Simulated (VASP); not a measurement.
# YIn (P4/mmm) in VASP: notebook

The runs below take YIn through single point, with r2SCAN.

Everything below comes from runs of VASP 6.6.1. Logs are shortened: lines on timing, memory, paths and dates and some standing lists are left out, and cuts for length are marked.

### 1 The cell of the first run

Symmetry: P4/mmm, No. 123, tetragonal system. Conventional cell: a = 3.524 Å, b = 3.524 Å, c = 4.367 Å, α = 90.00°, β = 90.00°, γ = 90.00°. Within 4.4 Å of Y (site symmetry 4/mmm) lie 8 In at 3.31 Å and 6 Y at 3.52 to 4.37 Å. Within 4.4 Å of In (site symmetry 4/mmm) lie 8 Y at 3.31 Å and 6 In at 3.52 to 4.37 Å.

### 2 Single point, r2SCAN (27.12 Å³/atom)

POSCAR reads:

```
YIn
1.0
    3.5240905969      0.0000000000      0.0000000000
    0.0000000000      3.5240905969      0.0000000000
    0.0000000000      0.0000000000      4.3671887746
Y In
1 1
Direct
    0.0000000000      0.0000000000      0.0000000000
    0.5000000000      0.5000000000      0.5000000000
```

INCAR.step1 reads:

```
PREC     = Accurate       # precision mode
ENCUT    = 520            # plane-wave cutoff, eV
ISMEAR   = 0              # smearing method
SIGMA    = 0.1            # smearing width, eV
LREAL    = F              # projectors in reciprocal space
LASPH    = T              # aspherical terms in the spheres
NELM     = 60             # most SCF steps
NBANDS   = 19             # bands
GGA      = PE             # functional
ALGO     = Normal         # electronic algorithm
EDIFF    = 1E-4           # SCF threshold, eV
LWAVE    = T              # write WAVECAR
LCHARG   = F              # write CHGCAR
```

INCAR.step2 reads:

```
PREC     = Accurate       # precision mode
ENCUT    = 520            # plane-wave cutoff, eV
EDIFF    = 1E-7           # SCF threshold, eV
ISMEAR   = 0              # smearing method
SIGMA    = 0.1            # smearing width, eV
LREAL    = F              # projectors in reciprocal space
LASPH    = T              # aspherical terms in the spheres
NELM     = 60             # most SCF steps
ALGO     = Normal         # electronic algorithm
ISIF     = 2              # what is computed and relaxed
LWAVE    = F              # write WAVECAR
LCHARG   = T              # write CHGCAR
METAGGA  = R2SCAN         # meta-GGA
LMIXTAU  = T            
LELF     = T              # ELF
LVHAR    = T            
NBANDS   = 19             # bands
ISTART   = 1
```

KPOINTS reads:

```
Automatic mesh
0
Gamma
  12 12 10
```

Potentials or basis: VASP PAW PBE potentials, release 64 (Y_sv, In_d).

The run is started by

```sh
cat potpaw_PBE.64/Y_sv/POTCAR potpaw_PBE.64/In_d/POTCAR > POTCAR
cp INCAR.step1 INCAR
mpirun -np 1 vasp_std > vasp.out
cp INCAR.step2 INCAR
mpirun -np 1 vasp_std > vasp.out
```

OUTCAR:

```text
PREC = Accurate
   ENCUT = 520
   EDIFF = 1E-7
   ISMEAR = 0
   LREAL = F
   LASPH = T
   NELM = 60
   ISIF = 2
   METAGGA = R2SCAN
   ISTART = 1

 ion  position               nearest neighbor table
   1  0.000  0.000  0.000-   2 3.31   2 3.31   2 3.31   2 3.31   2 3.31   2 3.31   2 3.31   2 3.31

   2  0.500  0.500  0.500-   1 3.31   1 3.31   1 3.31   1 3.31   1 3.31   1 3.31   1 3.31   1 3.31

  LATTYP: Found a simple tetragonal cell.
 ALAT       =     3.5240905969
 C/A-ratio  =     1.2392385084

  Lattice vectors:

 A1 = (   3.5240905969,   0.0000000000,   0.0000000000)
 A2 = (   0.0000000000,   3.5240905969,   0.0000000000)
 A3 = (   0.0000000000,   0.0000000000,   4.3671887746)

Analysis of symmetry for initial positions (statically):
=====================================================================
 Subroutine PRICEL returns:
 Original cell was already a primitive cell.

 Routine SETGRP: Setting up the symmetry group for a
 simple tetragonal supercell.

 Subroutine GETGRP returns: Found 16 space group operations
 (whereof 16 operations were pure point group operations)
 out of a pool of 16 trial point group operations.

The static configuration has the point symmetry D_4h.

Analysis of symmetry for dynamics (positions and initial velocities):
=====================================================================
 Subroutine PRICEL returns:
 Original cell was already a primitive cell.

 Routine SETGRP: Setting up the symmetry group for a
 simple tetragonal supercell.

 Subroutine GETGRP returns: Found 16 space group operations
 (whereof 16 operations were pure point group operations)
 out of a pool of 16 trial point group operations.

The dynamic configuration has the point symmetry D_4h.

 Subroutine INISYM returns: Found 16 space group operations
 (whereof 16 operations are pure point group operations),
 and found     1 'primitive' translations

----------------------------------------------------------------------------------------

                                     Primitive cell

  volume of cell :      54.2371

  direct lattice vectors                    reciprocal lattice vectors
     3.524090597  0.000000000  0.000000000     0.283761150  0.000000000  0.000000000
     0.000000000  3.524090597  0.000000000     0.000000000  0.283761150  0.000000000
     0.000000000  0.000000000  4.367188775     0.000000000  0.000000000  0.228980255

  length of vectors
     3.524090597  3.524090597  4.367188775     0.283761150  0.283761150  0.228980255

  position of ions in fractional coordinates (direct lattice)
     0.000000000  0.000000000  0.000000000
     0.500000000  0.500000000  0.500000000

  ion indices of the primitive-cell ions
   primitive index   ion index
                 1           1
                 2           2

----------------------------------------------------------------------------------------

 KPOINTS: Automatic mesh

Automatic generation of k-mesh.
 Grid dimensions read from file:
 generate k-points for:   12   12   10

 Generating k-lattice:

  Cartesian coordinates                     Fractional coordinates (reciprocal lattice)
     0.023646762  0.000000000  0.000000000     0.083333333  0.000000000  0.000000000
     0.000000000  0.023646762  0.000000000     0.000000000  0.083333333  0.000000000
     0.000000000  0.000000000  0.022898026     0.000000000  0.000000000  0.100000000

  Length of vectors
     0.023646762  0.023646762  0.022898026

  Shift w.r.t. Gamma in fractional coordinates (k-lattice)
     0.000000000  0.000000000  0.000000000

 Subroutine IBZKPT returns following result:
 ===========================================

 Found    168 irreducible k-points:

 Following reciprocal coordinates:
            Coordinates               Weight
  0.000000  0.000000  0.000000      1.000000
  0.083333  0.000000  0.000000      4.000000
  0.166667  0.000000  0.000000      4.000000
  0.250000  0.000000  0.000000      4.000000
  0.333333  0.000000  0.000000      4.000000
  0.416667  0.000000  0.000000      4.000000
[... 16 lines left out ...]
  0.333333  0.333333  0.000000      4.000000
  0.416667  0.333333  0.000000      8.000000
 [... further k-points ...]
   k-points           NKPTS =    168   k-points in BZ     NKDIM =    168   number of bands    NBANDS=     19
   number of dos      NEDOS =    301   number of ions     NIONS =      2
   total plane-waves  NPLWV =  25088
   dimension x,y,z NGX =    28 NGY =   28 NGZ =   32
   dimension x,y,z NGXF=    56 NGYF=   56 NGZF=   64
   ions per type =               1   1
   NGX,Y,Z   is equivalent  to a cutoff of  13.21, 13.21, 12.18 a.u.
   NGXF,Y,Z  is equivalent  to a cutoff of  26.42, 26.42, 24.36 a.u.
 SYSTEM =  unknown system
   PREC   = accura    normal or accurate (medium, high low for compatibility)
   ISTART =      1    job   : 0-new  1-cont  2-samecut
   ICHARG =      0    charge: 1-file 2-atom 10-const
   ISPIN  =      1    spin polarized calculation?
   LNONCOLLINEAR =      F non collinear calculations
   LSORBIT =      F    spin-orbit coupling
   LASPH  =      T    aspherical Exc in radial PAW
   ENCUT  =  520.0 eV  38.22 Ry    6.18 a.u.   6.55  6.55  8.12*2*pi/ulx,y,z
   NELM   =     60;   NELMIN=  2; NELMDL=  0     # of ELM steps
   EDIFF  = 0.1E-06   stopping-criterion for ELM
   LREAL  =      F    real-space projection
   EDIFFG = 0.1E-05   stopping-criterion for IOM
   NSW    =      0    number of steps for IOM
   IBRION =     -1    ionic relax: 0-MD 1-quasi-New 2-CG
   NFREE  =      0    steps in history (QN), initial steepest desc. (CG)
   ISIF   =      2    stress and relaxation
   ISYM   =      2    0-nonsym 1-usesym 2-fastsym
   POTIM  = 0.5000    time-step for ionic-motion
   TEBEG  =    0.0;   TEEND  =   0.0 temperature during run
   PSTRESS=    0.0 pullay stress
   NELECT =      24.0000    total number of electrons
   NUPDOWN=      -1.0000    fix difference up-down
   EMIN   =  10.00;   EMAX   =-10.00  energy-range for DOS
   EFERMI =   0.00;   METHOD = LEGACY
   ISMEAR =     0;   SIGMA  =   0.10  broadening in eV -4-tet -1-fermi 0-gaus
   EFERMI_NEDOS =   21; number of points for ismear=-14 and -15
   IALGO  =     38    algorithm
   IMIX   =      4    mixing-type and parameters
     AMIX     =   0.40;   BMIX     =  1.00
     AMIX_MAG =   1.60;   BMIX_MAG =  1.00
  volume/ion in A,a.u.               =      27.12       183.00
  Fermi-wavevector in a.u.,A,eV,Ry     =   1.247517  2.357466 21.174736  1.556299
  Thomas-Fermi vector in A             =   2.381646
   LORBIT       =      0    0 simple, 1 ext, 2 COOP (PROOUT), +10 PAW based schemes
   METAGGA = R2SCAN    functional components
   LHFCALC =     F    Hartree Fock is set to
   AEXX    =    0.0000 exact exchange contribution
   IVDW    =     0    specifies the selected vdW correction
   LEPSILON=     F    determine dielectric tensor
   LRPA    =     F    only Hartree local field effects (RPA)
 non-spin polarized calculation
 Gauss-broadening in eV      SIGMA  =   0.10
  energy-cutoff  :      520.00
  volume of cell :       54.24
 maximum number of plane-waves:      1497
 NGX is ok and might be reduce to    28
   NGX = 13   NGY = 13   NGZ = 17

 number of electron      24.0000004 magnetization

 Free energy of the ion-electron system (eV)
  ---------------------------------------------------
  ext. energy  EPLUGINS =         0.00000000
  ---------------------------------------------------
  free energy    TOTEN  =       -44.09669669 eV

  energy without entropy =      -44.09001982  energy(sigma->0) =      -44.09335825

 E-fermi :   5.7973     XC(G=0): -10.9194

 val. band max:        5.7964538885   @ k =   0.1667   0.1667   0.3000
 cond. band min:       5.7993176784   @ k =   0.2500   0.2500   0.0000
 fundamental gap:      0.0028637899
 Fermi energy:         5.7972918348

 k-point     1 :       0.0000    0.0000    0.0000
  band No.  band energies     occupation
      1     -38.8125      2.00000
      2     -18.1706      2.00000
      3     -17.9690      2.00000
      4     -17.9690      2.00000
      5      -9.1369      2.00000
      6      -9.0213      2.00000
[... 11 lines left out ...]
     18      10.3827      0.00000
     19      12.6536      0.00000

 k-point     2 :       0.0833    0.0000    0.0000
  band No.  band energies     occupation
      1     -38.8105      2.00000
      2     -18.1680      2.00000
      3     -17.9952      2.00000
      4     -17.9668      2.00000
      5      -9.1262      2.00000
      6      -9.0153      2.00000
[... 11 lines left out ...]
     18      11.0873      0.00000
     19      13.0158      0.00000

 k-point     3 :       0.1667    0.0000    0.0000
  band No.  band energies     occupation
      1     -38.8053      2.00000
      2     -18.1608      2.00000
      3     -18.0663      2.00000
      4     -17.9609      2.00000
      5      -9.1012      2.00000
      6      -8.9951      2.00000
[... 11 lines left out ...]
     18      11.8344      0.00000
     19      13.3269      0.00000

 k-point     4 :       0.2500    0.0000    0.0000
  band No.  band energies     occupation
      1     -38.7981      2.00000
      2     -18.1617      2.00000
      3     -18.1510      2.00000
      4     -17.9529      2.00000
      5      -9.0770      2.00000
      6      -8.9776      2.00000
[... 11 lines left out ...]
     18      12.6503      0.00000
     19      13.2281      0.00000

 k-point     5 :       0.3333    0.0000    0.0000
  band No.  band energies     occupation
      1     -38.7908      2.00000
      2     -18.2552      2.00000
      3     -18.1412      2.00000
      4     -17.9448      2.00000
      5      -9.0612      2.00000
      6      -8.9939      2.00000
[... 11 lines left out ...]
     18      12.7257      0.00000
     19      13.5600      0.00000
[... 334 lines left out ...]
      2     -18.2939      2.00000
      3     -18.1181      2.00000
      4     -18.1109      2.00000
      5      -9.0417      2.00000
      6      -9.0183      2.00000
[... 11 lines left out ...]
     18      12.2631      0.00000
     19      12.8835      0.00000

 k-point    22 :       0.5000    0.2500    0.0000
  band No.  band energies     occupation
      1     -38.7697      2.00000
      2     -18.3175      2.00000
      3     -18.1151      2.00000
      4     -18.1080      2.00000
      5      -9.0479      2.00000
      6      -9.0233      2.00000
[... 11 lines left out ...]
     18      12.1872      0.00000
     19      12.9905      0.00000

 k-point    23 :       0.3333    0.3333    0.0000
  band No.  band energies     occupation
      1     -38.7698      2.00000
      2     -18.2210      2.00000
      3     -18.2098      2.00000
      4     -18.1076      2.00000
      5      -9.0515      2.00000
      6      -9.0136      2.00000
[... 11 lines left out ...]
     18      11.8946      0.00000
     19      12.7799      0.00000

 k-point    24 :       0.4167    0.3333    0.0000
  band No.  band energies     occupation
      1     -38.7646      2.00000
      2     -18.2795      2.00000
      3     -18.2055      2.00000
      4     -18.0993      2.00000
      5      -9.0710      2.00000
      6      -9.0249      2.00000
[... 11 lines left out ...]
     18      11.3539      0.00000
     19      12.4246      0.00000

 [... further k-points ...]

------------------------ aborting loop because EDIFF is reached ----------------------------------------

  FORCE on cell =-STRESS in cart. coord.  units (eV):
  Direction    XX          YY          ZZ          XY          YZ          ZX
  --------------------------------------------------------------------------------------
  -------------------------------------------------------------------------------------
  Total       -0.5752965     -0.5752965     -0.6033920      0.0000000     -0.0000000      0.0000000
  in kB      -16.9944148    -16.9944148    -17.8243629      0.0000000     -0.0000000      0.0000000
  external PRESSURE =     -17.2710642 kB  Pullay stress =       0.0000000 kB

 VOLUME and BASIS-vectors are now :
 -----------------------------------------------------------------------------
  energy-cutoff  :      520.00
  volume of cell :       54.24
      direct lattice vectors                 reciprocal lattice vectors
     3.524090597  0.000000000  0.000000000     0.283761150  0.000000000  0.000000000
     0.000000000  3.524090597  0.000000000     0.000000000  0.283761150  0.000000000
     0.000000000  0.000000000  4.367188775     0.000000000  0.000000000  0.228980255

 POSITION                                       TOTAL-FORCE (eV/Angst)
 -----------------------------------------------------------------------------------
      0.00000      0.00000      0.00000         0.000000      0.000000      0.000000
      1.76205      1.76205      2.18359         0.000000      0.000000      0.000000
 -----------------------------------------------------------------------------------
    total drift:                                0.000000      0.000000      0.000000

  FREE ENERGIE OF THE ION-ELECTRON SYSTEM (eV)
  ---------------------------------------------------
  free  energy   TOTEN  =       -44.0966966913 eV

  energy  without entropy=      -44.0900198184  energy(sigma->0) =      -44.09335825
```

Run time: 15 min. Hardware: 1 thread of Intel Xeon 8259CL, shared host; peak memory 0.34 GiB.

Results:

```
Free energy            : -44.0967 eV
Pressure               : -1.7 GPa
Band gap on the k mesh : zero (bands 12 and 13 overlap by 2.53 eV)
```

Caveat: the PAW data sets were made with another functional, which shifts forces and pressure a little; spin-orbit coupling is left out, which moves the levels of the heavy elements.

### 3 Single point, r2SCAN (27.91 Å³/atom)

This run uses another cell than the first one, of 27.91 Å³/atom.

POSCAR reads:

```
YIn
1.0
    3.5695109115      0.0000000000      0.0000000000
    0.0000000000      3.5695109115      0.0000000000
    0.0000000000      0.0000000000      4.3807382741
Y In
1 1
Direct
    0.0000000000      0.0000000000      0.0000000000
    0.5000000000      0.5000000000      0.5000000000
```

INCAR.step1 reads:

```
SYSTEM = YIn
PREC     = Accurate       ! precision mode
ENCUT    = 520            ! plane-wave cutoff, eV
ISMEAR   = 0              ! smearing method
SIGMA    = 0.1            ! smearing width, eV
LREAL    = .False.        ! projectors in reciprocal space
LASPH    = .True.         ! aspherical terms in the spheres
NELM     = 60             ! most SCF steps
NBANDS   = 19             ! bands
GGA      = PE             ! functional
ALGO     = Normal         ! electronic algorithm
EDIFF    = 1E-4           ! SCF threshold, eV
LWAVE    = .True.         ! write WAVECAR
LCHARG   = .False.        ! write CHGCAR
```

INCAR.step2 reads:

```
SYSTEM = YIn
PREC     = Accurate       ! precision mode
ENCUT    = 520            ! plane-wave cutoff, eV
EDIFF    = 1E-6           ! SCF threshold, eV
ISMEAR   = 0              ! smearing method
SIGMA    = 0.1            ! smearing width, eV
LREAL    = .False.        ! projectors in reciprocal space
LASPH    = .True.         ! aspherical terms in the spheres
NELM     = 60             ! most SCF steps
ALGO     = Normal         ! electronic algorithm
ISIF     = 2              ! what is computed and relaxed
LWAVE    = .False.        ! write WAVECAR
LCHARG   = .False.        ! write CHGCAR
METAGGA  = R2SCAN         ! meta-GGA
LMIXTAU  = .True.       
NBANDS   = 19             ! bands
ISTART   = 1
```

KPOINTS reads:

```
regular mesh
0
Gamma
  12 12 10
  0 0 0
```

Potentials or basis: VASP PAW PBE potentials, release 64 (Y_sv, In_d).

The run is started by

```sh
cat potpaw_PBE.64/Y_sv/POTCAR potpaw_PBE.64/In_d/POTCAR > POTCAR
cp INCAR.step1 INCAR
mpirun -np 1 vasp_std > vasp.out
cp INCAR.step2 INCAR
mpirun -np 1 vasp_std > vasp.out
```

Run time: 12 min. Hardware: 1 thread of Intel Xeon 8259CL, shared host; peak memory 0.34 GiB.

Results (log left out):

| Item | Value |
| --- | --- |
| Free energy | -44.0730 eV |
| Pressure | -3.2 GPa |
| Band gap on the k mesh | zero (bands 12 and 13 overlap by 2.64 eV) |

Levels at points of the mesh, in eV from the Fermi level:
```
           k point  band 8  band 9  band 10  band 11  band 12  band 13  band 14  band 15  band 16  band 17
(0.00, 0.00, 0.00)  -14.74  -14.72    -8.27    -0.56    -0.16     0.65     3.44     3.44     4.39     4.39
(0.50, 0.00, 0.00)  -14.73  -14.67    -5.49    -3.97    -0.78     0.41     1.81     3.63     5.17     5.59
(0.50, 0.50, 0.00)  -14.70  -14.60    -4.40    -1.21    -1.21     0.51     1.35     1.35     3.52     3.96
(0.00, 0.00, 0.50)  -14.74  -14.72    -6.78    -4.42    -0.02     1.67     1.67     2.72     4.38     7.31
(0.50, 0.00, 0.50)  -14.75  -14.64    -5.53    -2.18    -1.41    -0.53     2.58     3.16     3.53     4.79
(0.50, 0.50, 0.50)  -14.65  -14.60    -2.41    -2.37    -2.37    -2.32     3.71     3.86     3.91     3.91
```

Caveat: the cell stands under tension; the PAW data sets were made with another functional, which shifts forces and pressure a little; spin-orbit coupling is left out, which moves the levels of the heavy elements.
